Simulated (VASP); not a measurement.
# SmClO: what each functional gives, and what it costs, part 5 of 12

Aim: the band gap of SmClO at many levels of theory on one cell, with the cost of each. The start is a cell from a database of measured crystal structures.

VASP 6.6.1, plane waves and PAW; the level of theory is named at each step.

Still holding for the runs below: DFT+U on an f shell has many metastable occupations, and no search among them was made.

So far. Step 3 (Magnetic order: antiferromagnetic within the cell): The energy lies +0.3 meV an atom from the first pattern. The run ends antiferromagnetic with a largest moment of 4.92 μB, and the mesh shows a gap of 2.28 eV. Step 4 (Magnetic order: antiferromagnetic, q = (0, 0, 1/2)): The energy lies +0.2 meV an atom from the first pattern. The run ends antiferromagnetic with a largest moment of 4.92 μB, and the mesh shows a gap of 2.29 eV.

The database entry behind the starting cell differs from later determinations by our own check (rounded inner coordinates), so it need not match the best structure at ambient conditions.

## Step 5: Magnetic order: antiferromagnetic, q = (1/2, 1/2, 1/2)

Level of this step: PBEsol, DFT+U (Sm f 6 eV), spin-polarised from an antiferromagnetic start; plane waves and PAW (Sm, Cl, O) (VASP).

Next, a pattern with opposite moments, which needs a doubled cell; q is given in the reciprocal vectors of the primitive cell.

The input, INCAR:

```
SYSTEM = SmClO
PREC = Accurate
ENCUT = 520
EDIFF = 1E-06
NELM = 150
ISMEAR = -1
SIGMA = 0.05
LREAL = .FALSE.
ALGO = Normal
GGA = PS
NBANDS = 77
ISPIN = 2
MAGMOM = 5 -5 5 -5 0 0 0 0 0 0 0 0
LDAU = .TRUE.
LDAUTYPE = 2
LDAUL = 3 -1 -1
LDAUU = 6 0 0
LDAUJ = 0 0 0
LDAUPRINT = 1
LASPH = .TRUE.
LMAXMIX = 6
AMIX = 0.2
BMIX = 1E-04
AMIX_MAG = 0.8
BMIX_MAG = 1E-04
LORBIT = 11
LWAVE = .FALSE.
LCHARG = .FALSE.
KPAR = 8
ISIF = 2
```

The input, POSCAR:

```
SmClO
1.0
    7.9640000000      0.0000000000      0.0000000000
    3.9820000000      3.9820000000      0.0000000000
    3.9820000000      0.0000000000      6.7210000000
Sm Cl O
4 4 4
Direct
    0.6650000000      0.5000000000      0.1700000000
    0.1650000000      0.5000000000      0.1700000000
    0.8350000000      0.0000000000      0.8300000000
    0.3350000000      0.0000000000      0.8300000000
    0.4350000000      0.5000000000      0.6300000000
    0.9350000000      0.5000000000      0.6300000000
    0.0650000000      0.0000000000      0.3700000000
    0.5650000000      0.0000000000      0.3700000000
    0.0000000000      0.0000000000      0.0000000000
    0.5000000000      0.0000000000      0.0000000000
    0.0000000000      0.5000000000      0.0000000000
    0.5000000000      0.5000000000      0.0000000000
```

The input, KPOINTS:

```
Automatic mesh
0
Gamma
6 6 6
0 0 0
```

PAW data sets: Sm, Cl and O (PBE family, release 64).

Command:

```bash
$ mpirun -np 8 vasp_std
```

Log:

```text
[... set-up lines as in an earlier step ...]
 entering main loop
       N       E                     dE             d eps       ncg     rms          rms(c)
DAV:   1     0.193268531608E+04    0.19327E+04   -0.31180E+04 20643   0.608E+03
DAV:   2     0.697633656093E+03   -0.12351E+04   -0.11198E+04 22424   0.142E+03
DAV:   3     0.156200491056E+03   -0.54143E+03   -0.45864E+03 19807   0.420E+02
DAV:   4    -0.280964540730E+02   -0.18430E+03   -0.16587E+03 23576   0.241E+02
DAV:   5    -0.717152282316E+02   -0.43619E+02   -0.42090E+02 27823   0.137E+02    0.444E+02
DAV:   6    -0.813435816624E+02   -0.96284E+01   -0.85075E+01 28270   0.984E+01    0.383E+02
DAV:   7    -0.893493794311E+02   -0.80058E+01   -0.35581E+01 28336   0.122E+02    0.256E+02
DAV:   8    -0.937421817905E+02   -0.43928E+01   -0.24429E+01 28336   0.583E+01    0.231E+02
DAV:   9    -0.929355029286E+02    0.80668E+00   -0.10375E+01 28336   0.332E+01    0.132E+02
DAV:  10    -0.938418621632E+02   -0.90636E+00   -0.33408E+00 28336   0.217E+01    0.741E+01
DAV:  11    -0.948384677492E+02   -0.99661E+00   -0.83660E-01 28336   0.359E+01    0.783E+01
DAV:  12    -0.957976253399E+02   -0.95916E+00   -0.14712E+00 28008   0.584E+01    0.298E+01
DAV:  13    -0.967554817584E+02   -0.95786E+00   -0.29046E+00 28160   0.235E+01    0.771E+01
DAV:  14    -0.968487637914E+02   -0.93282E-01   -0.16508E+00 28336   0.936E+00    0.297E+01
DAV:  15    -0.969068270040E+02   -0.58063E-01   -0.55693E-01 28336   0.581E+00    0.174E+01
DAV:  16    -0.969100033469E+02   -0.31763E-02   -0.21704E-01 28336   0.954E+00    0.983E+00
DAV:  17    -0.969435133662E+02   -0.33510E-01   -0.14889E-01 28336   0.663E+00    0.181E+01
DAV:  18    -0.969549678546E+02   -0.11454E-01   -0.58003E-02 28336   0.250E+00    0.126E+01
DAV:  19    -0.969603598587E+02   -0.53920E-02   -0.18014E-02 28336   0.243E+00    0.593E+00
DAV:  20    -0.969623080614E+02   -0.19482E-02   -0.14501E-02 28336   0.221E+00    0.196E+00
DAV:  21    -0.969646946693E+02   -0.23866E-02   -0.10557E-02 28326   0.107E+00    0.121E+00
DAV:  22    -0.969661408021E+02   -0.14461E-02   -0.48471E-03 28336   0.105E+00    0.109E+00
DAV:  23    -0.969674412975E+02   -0.13005E-02   -0.71159E-03 28321   0.525E-01    0.124E+00
DAV:  24    -0.969677752092E+02   -0.33391E-03   -0.45868E-03 28248   0.315E-01    0.237E+00
DAV:  25    -0.969688694858E+02   -0.10943E-02   -0.40743E-04 25672   0.820E-01    0.200E+00
DAV:  26    -0.969707327362E+02   -0.18633E-02   -0.63153E-04 25784   0.172E+00    0.198E+00
DAV:  27    -0.969713836746E+02   -0.65094E-03   -0.73039E-04 28336   0.757E-01    0.147E+00
DAV:  28    -0.969718123865E+02   -0.42871E-03   -0.37231E-04 28320   0.518E-01    0.127E+00
DAV:  29    -0.969720172918E+02   -0.20491E-03   -0.44848E-04 28336   0.247E-01    0.118E+00
DAV:  30    -0.969719972764E+02    0.20015E-04   -0.55193E-04 28336   0.166E-01    0.161E+00
DAV:  31    -0.969721205298E+02   -0.12325E-03   -0.81366E-05 28336   0.193E-01    0.158E+00
DAV:  32    -0.969721004069E+02    0.20123E-04   -0.80903E-05 28336   0.722E-02    0.173E+00
DAV:  33    -0.969722417473E+02   -0.14134E-03   -0.28361E-05 23360   0.194E-01    0.181E+00
DAV:  34    -0.969729483623E+02   -0.70661E-03   -0.21352E-04 22528   0.126E+00    0.177E+00
DAV:  35    -0.969731745375E+02   -0.22618E-03   -0.19355E-04 26444   0.601E-01    0.157E+00
DAV:  36    -0.969733070728E+02   -0.13254E-03   -0.14549E-04 28182   0.357E-01    0.144E+00
DAV:  37    -0.969733355335E+02   -0.28461E-04   -0.15544E-04 28227   0.729E-02    0.145E+00
DAV:  38    -0.969733460002E+02   -0.10467E-04   -0.45597E-05 28272   0.447E-02    0.144E+00
DAV:  39    -0.969733507245E+02   -0.47243E-05   -0.21716E-05 25304   0.290E-02    0.147E+00
DAV:  40    -0.969733499231E+02    0.80140E-06   -0.97231E-06 20032   0.237E-02
   1 F= -.96973350E+02 E0= -.96973350E+02  d E =-.177063E-09  mag=    -0.0000
```

The job ended after 11 min (8 MPI ranks of Intel Xeon 6975P-C (Granite Rapids), shared host; peak memory 10 GiB; 90 min of CPU time).

OUTCAR, selected parts (step 5):

```text
   k-points           NKPTS =     46   k-points in BZ     NKDIM =     46   number of bands    NBANDS=     77

   ENCUT  =  520.0 eV  38.22 Ry    6.18 a.u.  14.81 10.47 14.53*2*pi/ulx,y,z

   NELECT =     116.0000    total number of electrons

atom =   1  type =  1  l = 3

 onsite density matrix

spin component  1

  0.9933  0.0000  0.0011  0.0000 -0.0000  0.0000 -0.0000
  0.0000  0.9937 -0.0000 -0.0088  0.0000  0.0000 -0.0000
  0.0011 -0.0000  0.9931  0.0000 -0.0000  0.0000  0.0000
  0.0000 -0.0088  0.0000  0.0248  0.0000  0.0000  0.0000
 -0.0000  0.0000 -0.0000  0.0000  0.9931 -0.0000 -0.0011
  0.0000  0.0000  0.0000  0.0000 -0.0000  0.0378  0.0000
 -0.0000 -0.0000  0.0000  0.0000 -0.0011  0.0000  0.9933

spin component  2

  0.0088  0.0000  0.0013  0.0000  0.0000  0.0000  0.0000
  0.0000  0.0069 -0.0000 -0.0015 -0.0000  0.0000 -0.0000
  0.0013 -0.0000  0.0051 -0.0000  0.0000  0.0000 -0.0000
  0.0000 -0.0015 -0.0000  0.0118  0.0000 -0.0000 -0.0000
  0.0000 -0.0000  0.0000  0.0000  0.0051  0.0000 -0.0013
  0.0000  0.0000  0.0000 -0.0000  0.0000  0.0196 -0.0000
  0.0000 -0.0000 -0.0000 -0.0000 -0.0013 -0.0000  0.0088

 occupancies and eigenvectors

  o =  0.0047  v =  0.0000  0.0000  0.0000  0.0000  0.0000  0.0000  0.0000  0.2056  0.0000 -0.6766 -0.0000  0.6766  0.0000  0.2056      0.0000  0.0000  0.0000  0.0000  0.0000  0.0000  0.0000  0.0000  0.0000  0.0000  0.0000  0.0000  0.0000  0.0000
  o =  0.0047  v =  0.0000  0.0000  0.0000  0.0000  0.0000  0.0000  0.0000 -0.2132 -0.0000  0.6742 -0.0000  0.6742 -0.0000  0.2132      0.0000  0.0000  0.0000  0.0000  0.0000  0.0000  0.0000  0.0000  0.0000  0.0000  0.0000  0.0000  0.0000  0.0000
  o =  0.0065  v =  0.0000  0.0000  0.0000  0.0000  0.0000  0.0000  0.0000  0.0000 -0.9618 -0.0000 -0.2737 -0.0000 -0.0000 -0.0000      0.0000  0.0000  0.0000  0.0000  0.0000  0.0000  0.0000  0.0000  0.0000  0.0000  0.0000  0.0000  0.0000  0.0000
  o =  0.0091  v =  0.0000  0.0000  0.0000  0.0000  0.0000  0.0000  0.0000  0.6742  0.0000  0.2132  0.0000  0.2132 -0.0000 -0.6742      0.0000  0.0000  0.0000  0.0000  0.0000  0.0000  0.0000  0.0000  0.0000  0.0000  0.0000  0.0000  0.0000  0.0000
  o =  0.0092  v =  0.0000  0.0000  0.0000  0.0000  0.0000  0.0000  0.0000 -0.6766  0.0000 -0.2056  0.0000  0.2056  0.0000 -0.6766      0.0000  0.0000  0.0000  0.0000  0.0000  0.0000  0.0000  0.0000  0.0000  0.0000  0.0000  0.0000  0.0000  0.0000
  o =  0.0122  v =  0.0000  0.0000  0.0000  0.0000  0.0000  0.0000  0.0000 -0.0000  0.2737 -0.0000 -0.9618 -0.0000 -0.0000 -0.0000      0.0000  0.0000  0.0000  0.0000  0.0000  0.0000  0.0000  0.0000  0.0000  0.0000  0.0000  0.0000  0.0000  0.0000
  o =  0.0196  v =  0.0000  0.0000  0.0000  0.0000  0.0000  0.0000  0.0000  0.0000  0.0000 -0.0000 -0.0000  0.0000  1.0000  0.0000      0.0000  0.0000  0.0000  0.0000  0.0000  0.0000  0.0000  0.0000  0.0000  0.0000  0.0000  0.0000  0.0000  0.0000
  o =  0.0247  v = -0.0000  0.0090  0.0000  1.0000 -0.0000 -0.0000  0.0000  0.0000  0.0000  0.0000  0.0000  0.0000  0.0000  0.0000      0.0000  0.0000  0.0000  0.0000  0.0000  0.0000  0.0000  0.0000  0.0000  0.0000  0.0000  0.0000  0.0000  0.0000
  o =  0.0378  v =  0.0000 -0.0000 -0.0000 -0.0000  0.0000 -1.0000 -0.0000  0.0000  0.0000  0.0000  0.0000  0.0000  0.0000  0.0000      0.0000  0.0000  0.0000  0.0000  0.0000  0.0000  0.0000  0.0000  0.0000  0.0000  0.0000  0.0000  0.0000  0.0000
  o =  0.9921  v = -0.4922  0.0000  0.5077 -0.0000 -0.5077  0.0000 -0.4922  0.0000  0.0000  0.0000  0.0000  0.0000  0.0000  0.0000      0.0000  0.0000  0.0000  0.0000  0.0000  0.0000  0.0000  0.0000  0.0000  0.0000  0.0000  0.0000  0.0000  0.0000
  o =  0.9921  v =  0.4764 -0.0000 -0.5225  0.0000 -0.5225 -0.0000 -0.4764  0.0000  0.0000  0.0000  0.0000  0.0000  0.0000  0.0000      0.0000  0.0000  0.0000  0.0000  0.0000  0.0000  0.0000  0.0000  0.0000  0.0000  0.0000  0.0000  0.0000  0.0000
[...]
o =  0.9921  v =  0.0000  0.0000  0.0000  0.0000  0.0000  0.0000  0.0000  0.4764  0.0000 -0.5225 -0.0000 -0.5225  0.0000 -0.4764      0.0000  0.0000  0.0000  0.0000  0.0000  0.0000  0.0000  0.0000  0.0000  0.0000  0.0000  0.0000  0.0000  0.0000
  o =  0.9938  v =  0.0000  0.0000  0.0000  0.0000  0.0000  0.0000  0.0000 -0.0000 -1.0000 -0.0000  0.0090 -0.0000 -0.0000  0.0000      0.0000  0.0000  0.0000  0.0000  0.0000  0.0000  0.0000  0.0000  0.0000  0.0000  0.0000  0.0000  0.0000  0.0000
  o =  0.9944  v =  0.0000  0.0000  0.0000  0.0000  0.0000  0.0000  0.0000  0.5225 -0.0000  0.4764  0.0000  0.4764 -0.0000 -0.5225      0.0000  0.0000  0.0000  0.0000  0.0000  0.0000  0.0000  0.0000  0.0000  0.0000  0.0000  0.0000  0.0000  0.0000
  o =  0.9944  v =  0.0000  0.0000  0.0000  0.0000  0.0000  0.0000  0.0000  0.5077  0.0000  0.4922 -0.0000 -0.4922 -0.0000  0.5077      0.0000  0.0000  0.0000  0.0000  0.0000  0.0000  0.0000  0.0000  0.0000  0.0000  0.0000  0.0000  0.0000  0.0000

 E-fermi :   3.3481

 spin component 1
 k-point     1 :       0.0000    0.0000    0.0000
  band No.  band energies     occupation
    ...
     54       1.6702      1.00000
     55       1.7487      1.00000
     56       1.7498      1.00000
     57       2.2351      1.00000
     58       2.2374      1.00000
     59       4.5325      0.00000
     60       4.5470      0.00000
     61       4.8964      0.00000
     62       4.9465      0.00000
     63       6.9865      0.00000
    ...

 k-point     2 :       0.1667    0.0000    0.0000
  band No.  band energies     occupation
    ...
     54       1.5792      1.00000
     55       1.7445      1.00000
     56       1.8851      1.00000
     57       1.9731      1.00000
     58       2.2163      1.00000
     59       4.5381      0.00000
     60       4.5572      0.00000
     61       4.9095      0.00000
     62       4.9521      0.00000
     63       7.0630      0.00000
    ...

  Total       -1.3225841     -1.3225841     -0.6446128      0.0723215      0.0000000      0.0000000
  in kB       -9.9418560     -9.9418560     -4.8455504      0.5436401      0.0000000      0.0000000
  external PRESSURE =      -8.2430875 kB  Pullay stress =       0.0000000 kB

 POSITION                                       TOTAL-FORCE (eV/Angst)
 -----------------------------------------------------------------------------------
      7.96400      1.99100      1.14257        -0.000000      0.000000      0.439055
      3.98200      1.99100      1.14257        -0.000000      0.000000      0.439055
      9.95500      0.00000      5.57843         0.000000     -0.000000     -0.439055
      5.97300      0.00000      5.57843         0.000000     -0.000000     -0.439055
      7.96400      1.99100      4.23423         0.000000     -0.000000     -0.075726
     11.94600      1.99100      4.23423         0.000000     -0.000000     -0.075726
      1.99100      0.00000      2.48677        -0.000000      0.000000      0.075726
      5.97300      0.00000      2.48677        -0.000000      0.000000      0.075726
      0.00000      0.00000      0.00000         0.000000     -0.000000     -0.000000
      3.98200      0.00000      0.00000         0.000000     -0.000000     -0.000000
      1.99100      1.99100      0.00000        -0.000000     -0.000000     -0.000000
      5.97300      1.99100      0.00000        -0.000000     -0.000000     -0.000000
 -----------------------------------------------------------------------------------
    total drift:                                0.000000      0.000000     -0.000000

  FREE ENERGIE OF THE ION-ELECTRON SYSTEM (eV)
  ---------------------------------------------------
  free  energy   TOTEN  =       -96.9733499231 eV

  energy  without entropy=      -96.9733499229  energy(sigma->0) =      -96.97334992

 magnetization (x)
# of ion       s       p       d       f       tot
--------------------------------------------------
    1       -0.013  -0.078   0.054   4.958   4.921
    2        0.013   0.078  -0.054  -4.958  -4.921
    3       -0.013  -0.078   0.054   4.958   4.921
    4        0.013   0.078  -0.054  -4.958  -4.921
    5       -0.000  -0.005   0.000   0.000  -0.005
    6        0.000   0.005   0.000   0.000   0.005
    7       -0.000  -0.005   0.000   0.000  -0.005
    8        0.000   0.005   0.000   0.000   0.005
    9        0.000   0.000   0.000   0.000   0.000
   10        0.000   0.000   0.000   0.000   0.000
   11        0.000   0.000   0.000   0.000   0.000
   12        0.000   0.000   0.000   0.000   0.000
--------------------------------------------------
tot          0.000   0.000   0.000   0.000   0.000

[... 2 parts as in an earlier step ...]

[... 13 further parts left out ...]
```

This step gave:

| Item | Value |
| --- | --- |
| electronic steps | 40 |
| irreducible k points | 46 |
| symmetry operations | 8 |
| free energy (TOTEN) | -96.9733 eV |
| Fermi energy | 3.348 eV |
| pressure | -0.8243 GPa |
| conduction bottom at k | 0, 0, 0 |
| gap on the k-mesh | 2.295 eV |
| least direct gap on the k-mesh | 2.295 eV |

Force by atom:

```
atom  x (eV/Å)  y (eV/Å)  z (eV/Å)   size
 Sm1     0.000     0.000     0.439  0.439
 Sm2     0.000     0.000     0.439  0.439
 Sm3     0.000     0.000    -0.439  0.439
 Sm4     0.000     0.000    -0.439  0.439
 Cl5     0.000     0.000    -0.076  0.076
 Cl6     0.000     0.000    -0.076  0.076
 Cl7     0.000     0.000     0.076  0.076
 Cl8     0.000     0.000     0.076  0.076
  O9     0.000     0.000     0.000  0.000
 O10     0.000     0.000     0.000  0.000
 O11     0.000     0.000     0.000  0.000
 O12     0.000     0.000     0.000  0.000
```

The energy lies -0.1 meV an atom from the first pattern. The run ends antiferromagnetic with a largest moment of 4.92 μB, and the mesh shows a gap of 2.30 eV.

(Continued in part 6 of 12.)

[Lines on the potential files, build, host, timing and source positions are cut from VASP's logs without a mark.]

[Logs are printed without paths, hosts, clocks, repeated set-up lines and the standing remarks that a program may print on its own settings, such as how far it seeks lower states.]

[Hosts, paths, dates, database ids (printed as entryN), source tags and the programs' standing remarks are cut or masked in the printed files.]

[A measured line is paired with the nearest computed mode of its activity, which favours agreement.]

[In band tables of VASP the shares of atoms and orbitals are scaled to a sum of 1 inside the atoms' spheres.]
